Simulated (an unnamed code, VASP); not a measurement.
# Be2C: VASP beside the unnamed code

One calculation is typed for both programs; each brings its own data sets and cutoff. How far apart do they land?

Main program and level: unnamed code; plane waves, with VASP 6.6.1 beside it; single point at PBEsol.

The database entry behind the starting cell differs from later determinations by our own check (0.1 to 0.3 % short, probably kX units), so it need not match the best structure at ambient conditions.

## 1. Set-up

The structure is cubic, space group Fm-3m (No. 225). The conventional cell has a = 4.330 Å, b = 4.330 Å, c = 4.330 Å, α = 90.00°, β = 90.00°, γ = 90.00°. Nearest to C lie 8 Be at 1.87 Å. Be has 4 C at 1.87 Å nearest. Farther neighbours are not listed.

Structure file:

```
C Be
1.0
     0.00000    2.16500    2.16500
     2.16500    0.00000    2.16500
     2.16500    2.16500    0.00000
C Be
1 2
Direct
  0.00000 0.00000 0.00000
  0.75000 0.75000 0.75000
  0.25000 0.25000 0.25000
```

## 2. VASP: single point, PBEsol

A single point gives forces, pressure and levels at one fixed geometry, so differences don't come from the geometry; what else differs is listed under the comparison.

Lines of VASP's logs that name or quote its potential files are left out.

The input, INCAR:

```
SYSTEM = Be2C
PREC = Accurate
ENCUT = 520
EDIFF = 1E-05
NELM = 100
ISMEAR = 0
SIGMA = 0.05
LREAL = .FALSE.
ALGO = Normal
GGA = PS
NBANDS = 10
LORBIT = 11
LWAVE = .FALSE.
LCHARG = .FALSE.
KPAR = 4
```

The input, POSCAR:

```
Be2C
1.0
    0.0000000000      2.1650000000      2.1650000000
    2.1650000000      0.0000000000      2.1650000000
    2.1650000000      2.1650000000      0.0000000000
C Be
1 2
Direct
    0.0000000000      0.0000000000      0.0000000000
    0.7500000000      0.7500000000      0.7500000000
    0.2500000000      0.2500000000      0.2500000000
```

The input, KPOINTS:

```
Automatic mesh
0
Gamma
8 8 8
0 0 0
```

The projector-augmented-wave data sets are C and Be (PBE family, release 64).

Run with:

```
$ mpirun -np 4 vasp_std
```

Numbers of over 12 decimals in the logs are rounded to 6 here.

What it wrote:

```text
[banner, memory and clock lines left out]
running    4 mpi-ranks, on    1 nodes
 distrk:  each k-point on    1 cores,    4 groups
 distr:  one band on    1 cores,    1 groups

 POSCAR found type information on POSCAR C Be
 POSCAR found :  2 types and       3 ions
|                                                                             |
|               ----> ADVICE to this user running VASP <----                  |
|                                                                             |
|     You enforced a specific xc type in the INCAR file but a different       |
|     [... a line on the potential file left out ...]
|     I HOPE YOU KNOW WHAT YOU ARE DOING!                                     |
|                                                                             |

 LDA part: xc-table for (Slater+PW92), standard interpolation
 POSCAR, INCAR and KPOINTS ok, starting setup
 FFT: planning ... GRIDC
 FFT: planning ... GRID_SOFT
 FFT: planning ... GRID
 WAVECAR not read
 entering main loop
       N       E                     dE             d eps       ncg     rms          rms(c)
DAV:   1     0.438088399353E+01    0.43809E+01   -0.41130E+03   580   0.741E+02
DAV:   2    -0.187740112890E+02   -0.23155E+02   -0.22531E+02   820   0.128E+02
DAV:   3    -0.194481258180E+02   -0.67411E+00   -0.66969E+00   718   0.181E+01
DAV:   4    -0.194518961343E+02   -0.37703E-02   -0.37687E-02   760   0.159E+00
DAV:   5    -0.194519084503E+02   -0.12316E-04   -0.12316E-04   736   0.715E-02    0.523E+00
DAV:   6    -0.184725247034E+02    0.97938E+00   -0.29740E+00   614   0.882E+00    0.211E+00
DAV:   7    -0.184229044496E+02    0.49620E-01   -0.18102E-01   772   0.302E+00    0.125E+00
DAV:   8    -0.184104362371E+02    0.12468E-01   -0.11739E-02   658   0.107E+00    0.220E-01
DAV:   9    -0.184102386122E+02    0.19762E-03   -0.44124E-04   692   0.131E-01    0.119E-01
DAV:  10    -0.184102418706E+02   -0.32585E-05   -0.12788E-04   720   0.739E-02    0.790E-03
DAV:  11    -0.184102411193E+02    0.75134E-06   -0.67837E-06   332   0.162E-02
   1 F= -.18410241E+02 E0= -.18410241E+02  d E =-.189183E-10
```

Hardware: 4 MPI ranks of Intel Xeon 6975P-C (Granite Rapids), shared host.

OUTCAR, selected parts (step 2):

```text
ion  position               nearest neighbor table
   1  0.000  0.000  0.000-   2 1.87   2 1.87   2 1.87   2 1.87   3 1.87   3 1.87   3 1.87   3 1.87

  LATTYP: Found a face centered cubic cell.
 ALAT       =     4.3300000000

 Subroutine GETGRP returns: Found 48 space group operations
 (whereof 48 operations were pure point group operations)

The static configuration has the point symmetry O_h .

 Found     29 irreducible k-points:

   k-points           NKPTS =     29   k-points in BZ     NKDIM =     29   number of bands    NBANDS=     10

   dimension x,y,z NGX =    24 NGY =   24 NGZ =   24
   dimension x,y,z NGXF=    48 NGYF=   48 NGZF=   48

   ENCUT  =  520.0 eV  38.22 Ry    6.18 a.u.   5.69  5.69  5.69*2*pi/ulx,y,z

   NELECT =       8.0000    total number of electrons

 k-points in reciprocal lattice and weights: Automatic mesh
   0.00000000  0.00000000  0.00000000       0.002
   0.12500000  0.00000000  0.00000000       0.016
   0.25000000  0.00000000  0.00000000       0.016
   0.37500000  0.00000000  0.00000000       0.016
   0.50000000  0.00000000  0.00000000       0.008
   0.12500000  0.12500000  0.00000000       0.012
   0.25000000  0.12500000  0.00000000       0.047
   0.37500000  0.12500000  0.00000000       0.047
   0.50000000  0.12500000  0.00000000       0.047
[...]
-0.37500000  0.50000000  0.12500000       0.023
  -0.25000000  0.50000000  0.25000000       0.012

 average (electrostatic) potential at core
       1 -46.2150       2 -31.8783       3 -31.8783

 E-fermi :   7.8886

 k-point     1 :       0.0000    0.0000    0.0000
  band No.  band energies     occupation
      1      -7.3420      2.00000
      2       7.6887      2.00000
      3       7.6887      2.00000
      4       7.6887      2.00000
      5      11.7725      0.00000
      6      11.7725      0.00000
      7      11.7725      0.00000
      8      14.3892      0.00000
      9      20.7678      0.00000
    ...

 k-point     2 :       0.1250    0.0000    0.0000
  band No.  band energies     occupation
      1      -7.0927      2.00000
      2       5.7978      2.00000
      3       7.2413      2.00000
      4       7.2413      2.00000
      5      12.4184      0.00000
      6      12.4184      0.00000
      7      12.8797      0.00000
      8      14.9763      0.00000
      9      19.4021      0.00000
    ...

 k-point     3 :       0.2500    0.0000    0.0000
  band No.  band energies     occupation
      1      -6.3615      2.00000
      2       2.8384      2.00000
      3       6.5158      2.00000
      4       6.5158      2.00000
      5      13.1253      0.00000
      6      13.1253      0.00000
      7      13.8401      0.00000
      8      16.2286      0.00000
      9      18.9107      0.00000
    ...

  Total       -0.2565478     -0.2565478     -0.2565478      0.0000000      0.0000000     -0.0000000
  in kB      -20.2523362    -20.2523362    -20.2523362      0.0000000      0.0000000     -0.0000000
  external PRESSURE =     -20.2523362 kB  Pullay stress =       0.0000000 kB

  energy-cutoff  :      520.00
  volume of cell :       20.30
      direct lattice vectors                 reciprocal lattice vectors
     0.000000000  2.165000000  2.165000000    -0.230946882  0.230946882  0.230946882
     2.165000000  0.000000000  2.165000000     0.230946882 -0.230946882  0.230946882
     2.165000000  2.165000000  0.000000000     0.230946882  0.230946882 -0.230946882

 POSITION                                       TOTAL-FORCE (eV/Angst)
 -----------------------------------------------------------------------------------
      0.00000      0.00000      0.00000         0.000000     -0.000000      0.000000
      3.24750      3.24750      3.24750         0.000000      0.000000      0.000000
      1.08250      1.08250      1.08250        -0.000000     -0.000000     -0.000000
 -----------------------------------------------------------------------------------
    total drift:                               -0.000000     -0.000000      0.000000

  FREE ENERGIE OF THE ION-ELECTRON SYSTEM (eV)
  ---------------------------------------------------
  free  energy   TOTEN  =       -18.4102411193 eV

  energy  without entropy=      -18.4102411193  energy(sigma->0) =      -18.41024112

 total charge
# of ion       s       p       d       tot
------------------------------------------
    1        0.800   1.688   0.000   2.489
    2        0.427   0.848   0.000   1.275
    3        0.427   0.848   0.000   1.275
--------------------------------------------------
tot          1.654   3.385   0.000   5.039

[... 3 further parts left out ...]
```

The run ends at a pressure of -2.03 GPa.

## 3. The unnamed code: single point, PBEsol

The unnamed code runs on its default PAW (the set named soft_2) files.

The same cell, functional, mesh and smearing now go to the unnamed code, which takes its cutoff from its data sets.

The input, input.yaml:

```yaml
crystal:
  lattice:
    - [0.0, 2.165, 2.165]
    - [2.165, 0.0, 2.165]
    - [2.165, 2.165, 0.0]
  atoms:
    - { symbol: C, position: [0.0, 0.0, 0.0] }
    - { symbol: Be, position: [0.75, 0.75, 0.75] }
    - { symbol: Be, position: [0.25, 0.25, 0.25] }
hamiltonian:
  xc: pbesol
  pseudopotentials: { kind: paw }
kpoints:
  mp_grid: { grid: [8, 8, 8] }
scf:
  occupations: { method: gaussian, width: 0.05 }
  n_extra_bands: 4
output:
  forces: true
  stress: true
  eigenvalues: true
  write_density: true
  write_potential: true
  elf: true
  volumetric_format: npy
```

Run with:

```
$ dft run input.yaml --threads 2 --pin off --max-ram 4608MiB --backend cpu --events-out ev --progress --plain --runs-dir out
```

What it wrote:

```text
scf.n_extra_bands = 4 over 4 filled bands (N_el = 8.0): the run solves 8 bands
Engine: dft, aarch64-unknown-linux-gnu
Pseudopotentials: kind: paw
Pseudopotential: C, paw, valence charge 4, recommended cutoff 420 eV (normal), C.paw
Pseudopotential: Be, paw, valence charge 2, recommended cutoff 420 eV (normal), Be.paw
Functional definition: PBEsol
  exchange = pbesol_x
  correlation = pbesol_c
Crystal: 3 atoms, lattice volume = 20.296 Å³
Basis set: ecut = 420 eV, 411 PW (Γ), exchange–correlation on 48×48×48 points (8 copies of the dense FFT grid, shifted against one another)
Bands: 8, of which v1, the nominal top of the filled ones, is band 4 counted from 1 (3 counted from 0)
Symmetry: 48 space group operations
Space group: Fm-3m (ITA 225), of the structure as read, at distance tolerance 2.7e-5 Å
k-points: 29 of 512
Non-local potential: C, projectors of the file, l = 0: 2, l = 1: 2, l = 2: 1
Non-local potential: Be, projectors of the file, l = 0: 2, l = 1: 2, l = 2: 1
PAW form: soft (Blöchl's): semilocal exchange-correlation on the pseudo side does not see the compensation charge
PAW frozen core: C, regenerated for the run's functional, and the local potential with it (the file was generated under x = pbe(κ = 0.804, μ = 0.219515), c = pbe(β = 0.066725))
PAW frozen core: Be, regenerated for the run's functional, and the local potential with it (the file was generated under x = pbe(κ = 0.804, μ = 0.219515), c = pbe(β = 0.066725))
PAW one-centre angular grid: C, 110 points (default); XC on 64 Gauss nodes
PAW one-centre angular grid: Be, 110 points (default); XC on 64 Gauss nodes
Initial density: superposition of atomic densities (neutral atoms: chi_scale 0, normalization atom), corrected by the library's trained network
Initial wavefunctions: pseudopotential atomic-orbital guess
Functional: x = pbesol(κ = 0.804, μ = 0.123457), c = pbesol(β = 0.046)
SCF iter   1: F=—  HF=-428.168319 eV  |F-HF|=—  |Δ(HF+E_count)|=         —  Δρ=5.27e-3  dr2=6.91e-3  ethr=1.77e-3  ⟨swp⟩=5.2  Hψ=1720  notcnv=0
preconditioner: auto → none  [insulator: Δε(μ)=1.008 eV  Ē_g=13.850 eV  σ=0.050 eV  W_gap=1.00  n_scr=0 (ndim 8)  ℏωp=23.3 eV  f_vac=0.000  D(μ)=0.00/eV (n_scr^D=0)  ε∞_Penn≈3.8]
SCF iter   2: F=—  HF=-428.166238 eV  |F-HF|=—  |Δ(HF+E_count)|=   2.08e-3  Δρ=1.35e-3  dr2=2.76e-4  ethr=8.63e-5  ⟨swp⟩=2.3  Hψ=553  notcnv=0
SCF iter   3: F=—  HF=-428.166117 eV  |F-HF|=—  |Δ(HF+E_count)|=   1.21e-4  Δρ=4.20e-4  dr2=2.36e-5  ethr=3.45e-6  ⟨swp⟩=2.6  Hψ=336  notcnv=0
SCF iter   4: F=—  HF=-428.166073 eV  |F-HF|=—  |Δ(HF+E_count)|=   4.38e-5  Δρ=4.09e-5  dr2=1.39e-7  ethr=2.95e-7  ⟨swp⟩=2.0  Hψ=319  notcnv=0
iter 5 did not close the SCF: its close was put off for the readings that it lacked (scf_convergence_deferred on its scf_iter line)
SCF iter   5: F=-428.166073 eV  HF=-428.166073 eV  |F-HF|=1.62e-9  |Δ(HF+E_count)|=   1.71e-7  Δρ=3.39e-6  dr2=2.38e-9  ethr=1.74e-9  ⟨swp⟩=2.6  Hψ=358  notcnv=0
SCF iter   6: F=-428.166073 eV  HF=-428.166073 eV  |F-HF|=6.25e-13  |Δ(HF+E_count)|=  8.64e-10  Δρ=9.42e-8  dr2=1.31e-12  ethr=2.97e-11  ⟨swp⟩=3.9  Hψ=983  notcnv=0
SCF 1 converged in 6 iterations: F = -428.166073 eV  dr2 = 1.31e-12
  greatest PAW one-centre occupation: 0.619 electrons in one spin orbital (limit 2), on the C atom at site 0 (counted from 0), in its partial waves of l = 0
SCF converged after 6 iterations
Free energy (F): -428.166073 eV
Harris-Foulkes:  -428.166073 eV  (|F-HF|=6.25e-13)
Internal energy: -428.166073 eV  (E = F + TS)
E sigma→0 (E₀):  -428.166073 eV
Fermi energy:    10.071785 eV
--- Per-component energies (eV) ---
  E_band       = 24.762070
  E_kinetic    = 134.995354
  E_local      = -86.953651  (includes V_loc(G=0)·N_el)
  E_nonlocal   = 35.299158
  E_hartree    = 27.092263
  E_xc         = -88.718791
  E_vxc        = -103.280356  (∫ρ·V_xc dr)
  E_paw        = -209.788192  (= ΣΔE_a)
  E_vpaw       = -9.482979  (= ΣTr[D̂ρ^β])
  E_aug_tail   = 0.000008  (compensation charges beyond the density's cutoff)
  E_ewald      = -240.132385
  E_core_change = 0.040163  (= ΣΔE_core)
  E_smearing   = -0.000000  (= −TS)
  E_closure    = 0.000000  (closes the sum)
  Σ components = -428.166073   (vs F -428.166073, Δ=0.00e0)
--- Forces (eV/Å), atoms counted from 1 ---
  atom   1  C     -0.00000000    -0.00000000     0.00000000
  atom   2  Be    -0.00000000     0.00000000     0.00000000
  atom   3  Be    -0.00000000     0.00000000    -0.00000000
  max |Σ_I F_I| component: 4.63e-17 eV/Å
--- Stress (GPa, compression-positive) ---
       -2.707218      -0.000000       0.000000
       -0.000000      -2.707218       0.000000
        0.000000       0.000000      -2.707218
  P = ⅓ Tr σ = -2.7072 GPa (-27.072 kbar)
--- Band table (eV; the first three rows and the last of 29) ---
  k-point 0: bands = ["-5.4826", "9.5357", "9.5357", "9.5357", "13.6284", "13.6284", "13.6284", "16.2291"]
  k-point 1: bands = ["-5.2337", "7.6487", "9.0899", "9.0899", "14.2731", "14.2731", "14.7310", "16.8192"]
  k-point 2: bands = ["-4.5038", "4.6912", "8.3650", "8.3650", "14.9801", "14.9801", "15.6846", "18.0770"]
  k-point 28: bands = ["-1.5256", "3.2325", "3.6216", "3.6216", "15.1681", "17.6272", "19.0397", "19.0397"]
```

Elapsed: 1.1 s, on 2 threads of Arm Neoverse V1, shared host; peak memory 0.25 GiB; 1.5 s of CPU time.

The run ends at a pressure of -2.71 GPa.

## 4. Side by side

Known differences besides the PAW data sets themselves: the cutoff is 420 eV in the unnamed code and 520 eV in VASP; the unnamed code makes its cores anew for this functional, VASP keeps those of its PBE data sets; VASP leaves aspherical gradient terms in its spheres out (LASPH is not set), the unnamed code keeps them. Total energies have different zeros and are not compared.

The two programs side by side:

```csv
quantity,unnamed code,VASP,difference
pressure (GPa),-2.71,-2.03,-0.68
gap on the k mesh (eV),1.072,1.059,+0.013
```

The unnamed code's pressure holds a Pulay correction of 0.27 GPa; VASP's holds none.

## 5. What came out

| Property | Result |
| --- | --- |
| difference in gap on the k mesh (single point, PBEsol) | 0.013 eV |
| difference in pressure (single point, PBEsol) | -0.68 GPa |

**Reading.** The difference in pressure is -0.68 GPa (single point, PBEsol), within the 1 GPa picked in this series as the mark of a large difference. How closely two codes agree says nothing of how well the functional describes the real material.

[Lines on the potential files, build, host, timing and source positions are cut from VASP's logs without a mark.]

[Logs are printed without paths, hosts, clocks, repeated set-up lines and the standing remarks that a program may print on its own settings, such as how far it seeks lower states.]

[Hosts, paths, dates, database ids (printed as entryN), source tags and the programs' standing remarks are cut or masked in the printed files.]
